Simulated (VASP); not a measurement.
# V3As (Pm-3n) in VASP: a series of runs

The runs below take V3As through single point, relaxation of cell and atoms, with PBE.

Program: VASP 6.6.1. These are calculated values, not measurements. Logs are shortened: lines on timing, memory, paths and dates and some standing lists are left out, and cuts for length are marked.

## (1) The crystal as given

The structure is cubic, space group Pm-3n (No. 223). Conventional cell: a = 4.730 Å, b = 4.730 Å, c = 4.730 Å, α = 90.00°, β = 90.00°, γ = 90.00°. V (site symmetry -4m2) is surrounded by 2 V at 2.36 Å and 4 As at 2.64 Å. As (site symmetry m-3) has 12 V at 2.64 Å as nearest neighbours.

The cell comes from a database or a generator and needn't be the stable form of this composition.

## (2) Single point, PBE

INCAR reads:

```
SYSTEM = V3As
PREC     = Accurate       ! precision mode
ENCUT    = 520            ! plane-wave cutoff, eV
EDIFF    = 1E-6           ! SCF threshold, eV
ISMEAR   = 0              ! smearing method
SIGMA    = 0.1            ! smearing width, eV
LREAL    = .False.        ! projectors in reciprocal space
LASPH    = .True.         ! aspherical terms in the spheres
NELM     = 100            ! most SCF steps
ALGO     = Fast           ! electronic algorithm
ISIF     = 2              ! what is computed and relaxed
LWAVE    = .False.        ! write WAVECAR
LCHARG   = .False.        ! write CHGCAR
GGA      = PE             ! functional
NBANDS   = 54             ! bands
```

KPOINTS reads:

```
Automatic mesh
0
Gamma
  8 8 8
  0 0 0
```

POSCAR reads:

```
V3As
1.0
    4.7299473148      0.0000000000      0.0000000000
    0.0000000000      4.7299473148      0.0000000000
    0.0000000000      0.0000000000      4.7299473148
V As
6 2
Direct
    0.5000000000      0.2500000000      0.0000000000
    0.5000000000      0.7500000000      0.0000000000
    0.2500000000      0.0000000000      0.5000000000
    0.7500000000      0.0000000000      0.5000000000
    0.0000000000      0.5000000000      0.2500000000
    0.0000000000      0.5000000000      0.7500000000
    0.5000000000      0.5000000000      0.5000000000
    0.0000000000      0.0000000000      0.0000000000
```

Potentials or basis: VASP PAW PBE potentials, release 64 (V_sv, As).

Command:

```
$ cat potpaw_PBE.64/V_sv/POTCAR potpaw_PBE.64/As/POTCAR > POTCAR
$ mpirun -np 1 vasp_std > vasp.out
```

OUTCAR:

```text
SYSTEM = V3As
   PREC = Accurate
   ENCUT = 520
   EDIFF = 1E-6
   ISMEAR = 0
   LREAL = .False.
   LASPH = .True.
   NELM = 100
   ISIF = 2
   GGA = PE

 ion  position               nearest neighbor table
   1  0.500  0.250  0.000-   2 2.36   2 2.36   8 2.64   7 2.64   7 2.64   8 2.64   4 2.90   3 2.90
                             4 2.90   5 2.90   6 2.90   5 2.90   6 2.90   3 2.90
   2  0.500  0.750  0.000-   1 2.36   1 2.36   8 2.64   7 2.64   7 2.64   8 2.64   4 2.90   3 2.90
                             4 2.90   5 2.90   6 2.90   5 2.90   6 2.90   3 2.90
   3  0.250  0.000  0.500-   4 2.36   4 2.36   8 2.64   8 2.64   7 2.64   7 2.64   1 2.90   1 2.90
                             2 2.90   5 2.90   5 2.90   6 2.90   6 2.90   2 2.90
   4  0.750  0.000  0.500-   3 2.36   3 2.36   8 2.64   8 2.64   7 2.64   7 2.64   1 2.90   1 2.90
                             2 2.90   5 2.90   5 2.90   6 2.90   6 2.90   2 2.90
   5  0.000  0.500  0.250-   6 2.36   6 2.36   8 2.64   7 2.64   8 2.64   7 2.64   3 2.90   4 2.90
                             3 2.90   4 2.90   1 2.90   1 2.90   2 2.90   2 2.90
   6  0.000  0.500  0.750-   5 2.36   5 2.36   8 2.64   7 2.64   8 2.64   7 2.64   3 2.90   4 2.90
                             3 2.90   4 2.90   1 2.90   1 2.90   2 2.90   2 2.90
   7  0.500  0.500  0.500-   1 2.64   2 2.64   3 2.64   4 2.64   5 2.64   6 2.64   1 2.64   2 2.64
                             3 2.64   4 2.64   5 2.64   6 2.64
   8  0.000  0.000  0.000-   1 2.64   2 2.64   3 2.64   4 2.64   5 2.64   6 2.64   3 2.64   4 2.64
                             5 2.64   6 2.64   1 2.64   2 2.64

  LATTYP: Found a simple cubic cell.
 ALAT       =     4.7299473148

  Lattice vectors:

 A1 = (   4.7299473148,   0.0000000000,   0.0000000000)
 A2 = (   0.0000000000,   4.7299473148,   0.0000000000)
 A3 = (   0.0000000000,   0.0000000000,   4.7299473148)

Analysis of symmetry for initial positions (statically):
=====================================================================
 Subroutine PRICEL returns:
 Original cell was already a primitive cell.

 Routine SETGRP: Setting up the symmetry group for a
 simple cubic supercell.

 Subroutine GETGRP returns: Found 48 space group operations
 (whereof 24 operations were pure point group operations)
 out of a pool of 48 trial point group operations.

The static configuration has the point symmetry T_h .
 The point group associated with its full space group is O_h .

Analysis of symmetry for dynamics (positions and initial velocities):
=====================================================================
 Subroutine PRICEL returns:
 Original cell was already a primitive cell.

 Routine SETGRP: Setting up the symmetry group for a
 simple cubic supercell.

 Subroutine GETGRP returns: Found 48 space group operations
 (whereof 24 operations were pure point group operations)
 out of a pool of 48 trial point group operations.

The dynamic configuration has the point symmetry T_h .
 The point group associated with its full space group is O_h .

 Subroutine INISYM returns: Found 48 space group operations
 (whereof 24 operations are pure point group operations),
 and found     1 'primitive' translations

----------------------------------------------------------------------------------------

                                     Primitive cell

  volume of cell :     105.8203

  direct lattice vectors                    reciprocal lattice vectors
     4.729947315  0.000000000  0.000000000     0.211418845  0.000000000  0.000000000
     0.000000000  4.729947315  0.000000000     0.000000000  0.211418845  0.000000000
     0.000000000  0.000000000  4.729947315     0.000000000  0.000000000  0.211418845

  length of vectors
     4.729947315  4.729947315  4.729947315     0.211418845  0.211418845  0.211418845

  position of ions in fractional coordinates (direct lattice)
     0.500000000  0.250000000  0.000000000
     0.500000000  0.750000000  0.000000000
     0.250000000  0.000000000  0.500000000
     0.750000000  0.000000000  0.500000000
     0.000000000  0.500000000  0.250000000
     0.000000000  0.500000000  0.750000000
     0.500000000  0.500000000  0.500000000
     0.000000000  0.000000000  0.000000000

  ion indices of the primitive-cell ions
   primitive index   ion index
                 1           1
                 2           2
                 3           3
                 4           4
                 5           5
                 6           6
                 7           7
                 8           8

----------------------------------------------------------------------------------------

 KPOINTS: Automatic mesh

Automatic generation of k-mesh.
 Grid dimensions read from file:
 generate k-points for:    8    8    8

 Generating k-lattice:

  Cartesian coordinates                     Fractional coordinates (reciprocal lattice)
     0.026427356  0.000000000  0.000000000     0.125000000  0.000000000  0.000000000
     0.000000000  0.026427356  0.000000000     0.000000000  0.125000000  0.000000000
     0.000000000  0.000000000  0.026427356     0.000000000  0.000000000  0.125000000

  Length of vectors
     0.026427356  0.026427356  0.026427356

  Shift w.r.t. Gamma in fractional coordinates (k-lattice)
     0.000000000  0.000000000  0.000000000

 Subroutine IBZKPT returns following result:
 ===========================================

 Found     35 irreducible k-points:

 Following reciprocal coordinates:
            Coordinates               Weight
  0.000000  0.000000  0.000000      1.000000
  0.125000  0.000000  0.000000      6.000000
  0.250000  0.000000  0.000000      6.000000
  0.375000  0.000000  0.000000      6.000000
  0.500000  0.000000  0.000000      3.000000
  0.125000  0.125000  0.000000     12.000000
[... 16 lines left out ...]
  0.375000  0.375000  0.125000     24.000000
  0.500000  0.375000  0.125000     24.000000
 [... further k-points ...]
   k-points           NKPTS =     35   k-points in BZ     NKDIM =     35   number of bands    NBANDS=     54
   number of dos      NEDOS =    301   number of ions     NIONS =      8
   total plane-waves  NPLWV =  46656
   dimension x,y,z NGX =    36 NGY =   36 NGZ =   36
   dimension x,y,z NGXF=    72 NGYF=   72 NGZF=   72
   ions per type =               6   2
   NGX,Y,Z   is equivalent  to a cutoff of  12.65, 12.65, 12.65 a.u.
   NGXF,Y,Z  is equivalent  to a cutoff of  25.31, 25.31, 25.31 a.u.
 SYSTEM =  V3As
   PREC   = accura    normal or accurate (medium, high low for compatibility)
   ISTART =      0    job   : 0-new  1-cont  2-samecut
   ICHARG =      2    charge: 1-file 2-atom 10-const
   ISPIN  =      1    spin polarized calculation?
   LNONCOLLINEAR =      F non collinear calculations
   LSORBIT =      F    spin-orbit coupling
   LASPH  =      T    aspherical Exc in radial PAW
   ENCUT  =  520.0 eV  38.22 Ry    6.18 a.u.   8.79  8.79  8.79*2*pi/ulx,y,z
   NELM   =    100;   NELMIN=  2; NELMDL= -5     # of ELM steps
   EDIFF  = 0.1E-05   stopping-criterion for ELM
   LREAL  =      F    real-space projection
   EDIFFG = 0.1E-04   stopping-criterion for IOM
   NSW    =      0    number of steps for IOM
   IBRION =     -1    ionic relax: 0-MD 1-quasi-New 2-CG
   NFREE  =      0    steps in history (QN), initial steepest desc. (CG)
   ISIF   =      2    stress and relaxation
   ISYM   =      2    0-nonsym 1-usesym 2-fastsym
   POTIM  = 0.5000    time-step for ionic-motion
   TEBEG  =    0.0;   TEEND  =   0.0 temperature during run
   PSTRESS=    0.0 pullay stress
   NELECT =      88.0000    total number of electrons
   NUPDOWN=      -1.0000    fix difference up-down
   EMIN   =  10.00;   EMAX   =-10.00  energy-range for DOS
   EFERMI =   0.00;   METHOD = LEGACY
   ISMEAR =     0;   SIGMA  =   0.10  broadening in eV -4-tet -1-fermi 0-gaus
   EFERMI_NEDOS =   21; number of points for ismear=-14 and -15
   IALGO  =     68    algorithm
   IMIX   =      4    mixing-type and parameters
     AMIX     =   0.40;   BMIX     =  1.00
     AMIX_MAG =   1.60;   BMIX_MAG =  1.00
  volume/ion in A,a.u.               =      13.23        89.26
  Fermi-wavevector in a.u.,A,eV,Ry     =   1.539499  2.909231 32.246587  2.370057
  Thomas-Fermi vector in A             =   2.645718
   LORBIT       =      0    0 simple, 1 ext, 2 COOP (PROOUT), +10 PAW based schemes
   GGA     = PE    functional components
   LHFCALC =     F    Hartree Fock is set to
   AEXX    =    0.0000 exact exchange contribution
   IVDW    =     0    specifies the selected vdW correction
   LEPSILON=     F    determine dielectric tensor
   LRPA    =     F    only Hartree local field effects (RPA)
 non-spin polarized calculation
 RMM-DIIS sequential band-by-band and
 Gauss-broadening in eV      SIGMA  =   0.10
  energy-cutoff  :      520.00
  volume of cell :      105.82
 maximum number of plane-waves:      2897
 NGX is ok and might be reduce to    36
   NGX = 17   NGY = 17   NGZ = 17

 number of electron      88.0000095 magnetization

 Free energy of the ion-electron system (eV)
  ---------------------------------------------------
  ext. energy  EPLUGINS =         0.00000000
  ---------------------------------------------------
  free energy    TOTEN  =       -66.91002872 eV

  energy without entropy =      -66.88866021  energy(sigma->0) =      -66.89934447

 E-fermi :  10.3712     XC(G=0): -12.8403

 val. band max:       10.3690679313   @ k =   0.5000   0.5000   0.3750
 cond. band min:      10.4061622026   @ k =   0.5000   0.3750   0.2500
 fundamental gap:      0.0370942714
 Fermi energy:        10.3712359433

 k-point     1 :       0.0000    0.0000    0.0000
  band No.  band energies     occupation
      1     -53.5277      2.00000
      2     -53.4551      2.00000
      3     -53.4551      2.00000
      4     -53.2526      2.00000
      5     -53.2526      2.00000
      6     -53.2526      2.00000
[... 46 lines left out ...]
     53      13.0754      0.00000
     54      13.0757      0.00000
[... 1309 lines left out ...]
     53      12.3239      0.00000
     54      12.6807      0.00000

 [... further k-points ...]

------------------------ aborting loop because EDIFF is reached ----------------------------------------

  FORCE on cell =-STRESS in cart. coord.  units (eV):
  Direction    XX          YY          ZZ          XY          YZ          ZX
  --------------------------------------------------------------------------------------
  -------------------------------------------------------------------------------------
  Total        0.2395952      0.2395952      0.2395952      0.0000000     -0.0000000     -0.0000000
  in kB        3.6276032      3.6276032      3.6276032      0.0000000     -0.0000000     -0.0000000
  external PRESSURE =       3.6276032 kB  Pullay stress =       0.0000000 kB

 VOLUME and BASIS-vectors are now :
 -----------------------------------------------------------------------------
  energy-cutoff  :      520.00
  volume of cell :      105.82
      direct lattice vectors                 reciprocal lattice vectors
     4.729947315  0.000000000  0.000000000     0.211418845  0.000000000  0.000000000
     0.000000000  4.729947315  0.000000000     0.000000000  0.211418845  0.000000000
     0.000000000  0.000000000  4.729947315     0.000000000  0.000000000  0.211418845

 POSITION                                       TOTAL-FORCE (eV/Angst)
 -----------------------------------------------------------------------------------
      2.36497      1.18249      0.00000         0.000000      0.000000     -0.000000
      2.36497      3.54746      0.00000        -0.000000     -0.000000     -0.000000
      1.18249      0.00000      2.36497        -0.000000     -0.000000      0.000000
      3.54746      0.00000      2.36497         0.000000     -0.000000      0.000000
      0.00000      2.36497      1.18249        -0.000000      0.000000      0.000000
      0.00000      2.36497      3.54746         0.000000      0.000000     -0.000000
      2.36497      2.36497      2.36497         0.000000      0.000000      0.000000
      0.00000      0.00000      0.00000         0.000000      0.000000      0.000000
 -----------------------------------------------------------------------------------
    total drift:                                0.000000      0.000000     -0.000000

  FREE ENERGIE OF THE ION-ELECTRON SYSTEM (eV)
  ---------------------------------------------------
  free  energy   TOTEN  =       -66.9100287236 eV

  energy  without entropy=      -66.8886602076  energy(sigma->0) =      -66.89934447
```

Run time: 4.1 min. Hardware: 1 thread of Intel Xeon Platinum 8259CL at 2.50GHz (Skylake/Cascade Lake), shared host; peak memory 0.3 GiB.

What came out:

| Quantity | Value |
| --- | --- |
| Free energy | -66.9100 eV |
| Pressure | 0.4 GPa |
| Band gap on the k mesh | none (metal or under the smearing width) |

Levels at points of the mesh, in eV from the Fermi level:
```
           k point  band 42  band 43  band 44  band 45  band 46  band 47
(0.00, 0.00, 0.00)    -0.79    -0.21    -0.21     1.08     1.77     1.77
(0.50, 0.00, 0.00)    -0.91    -0.70    -0.70     1.02     1.02     1.64
(0.50, 0.50, 0.00)     0.19     0.19     0.23     0.23     0.31     0.48
(0.50, 0.50, 0.50)    -0.20    -0.20    -0.20    -0.17    -0.17    -0.17
```

[end of part 1 of 2]
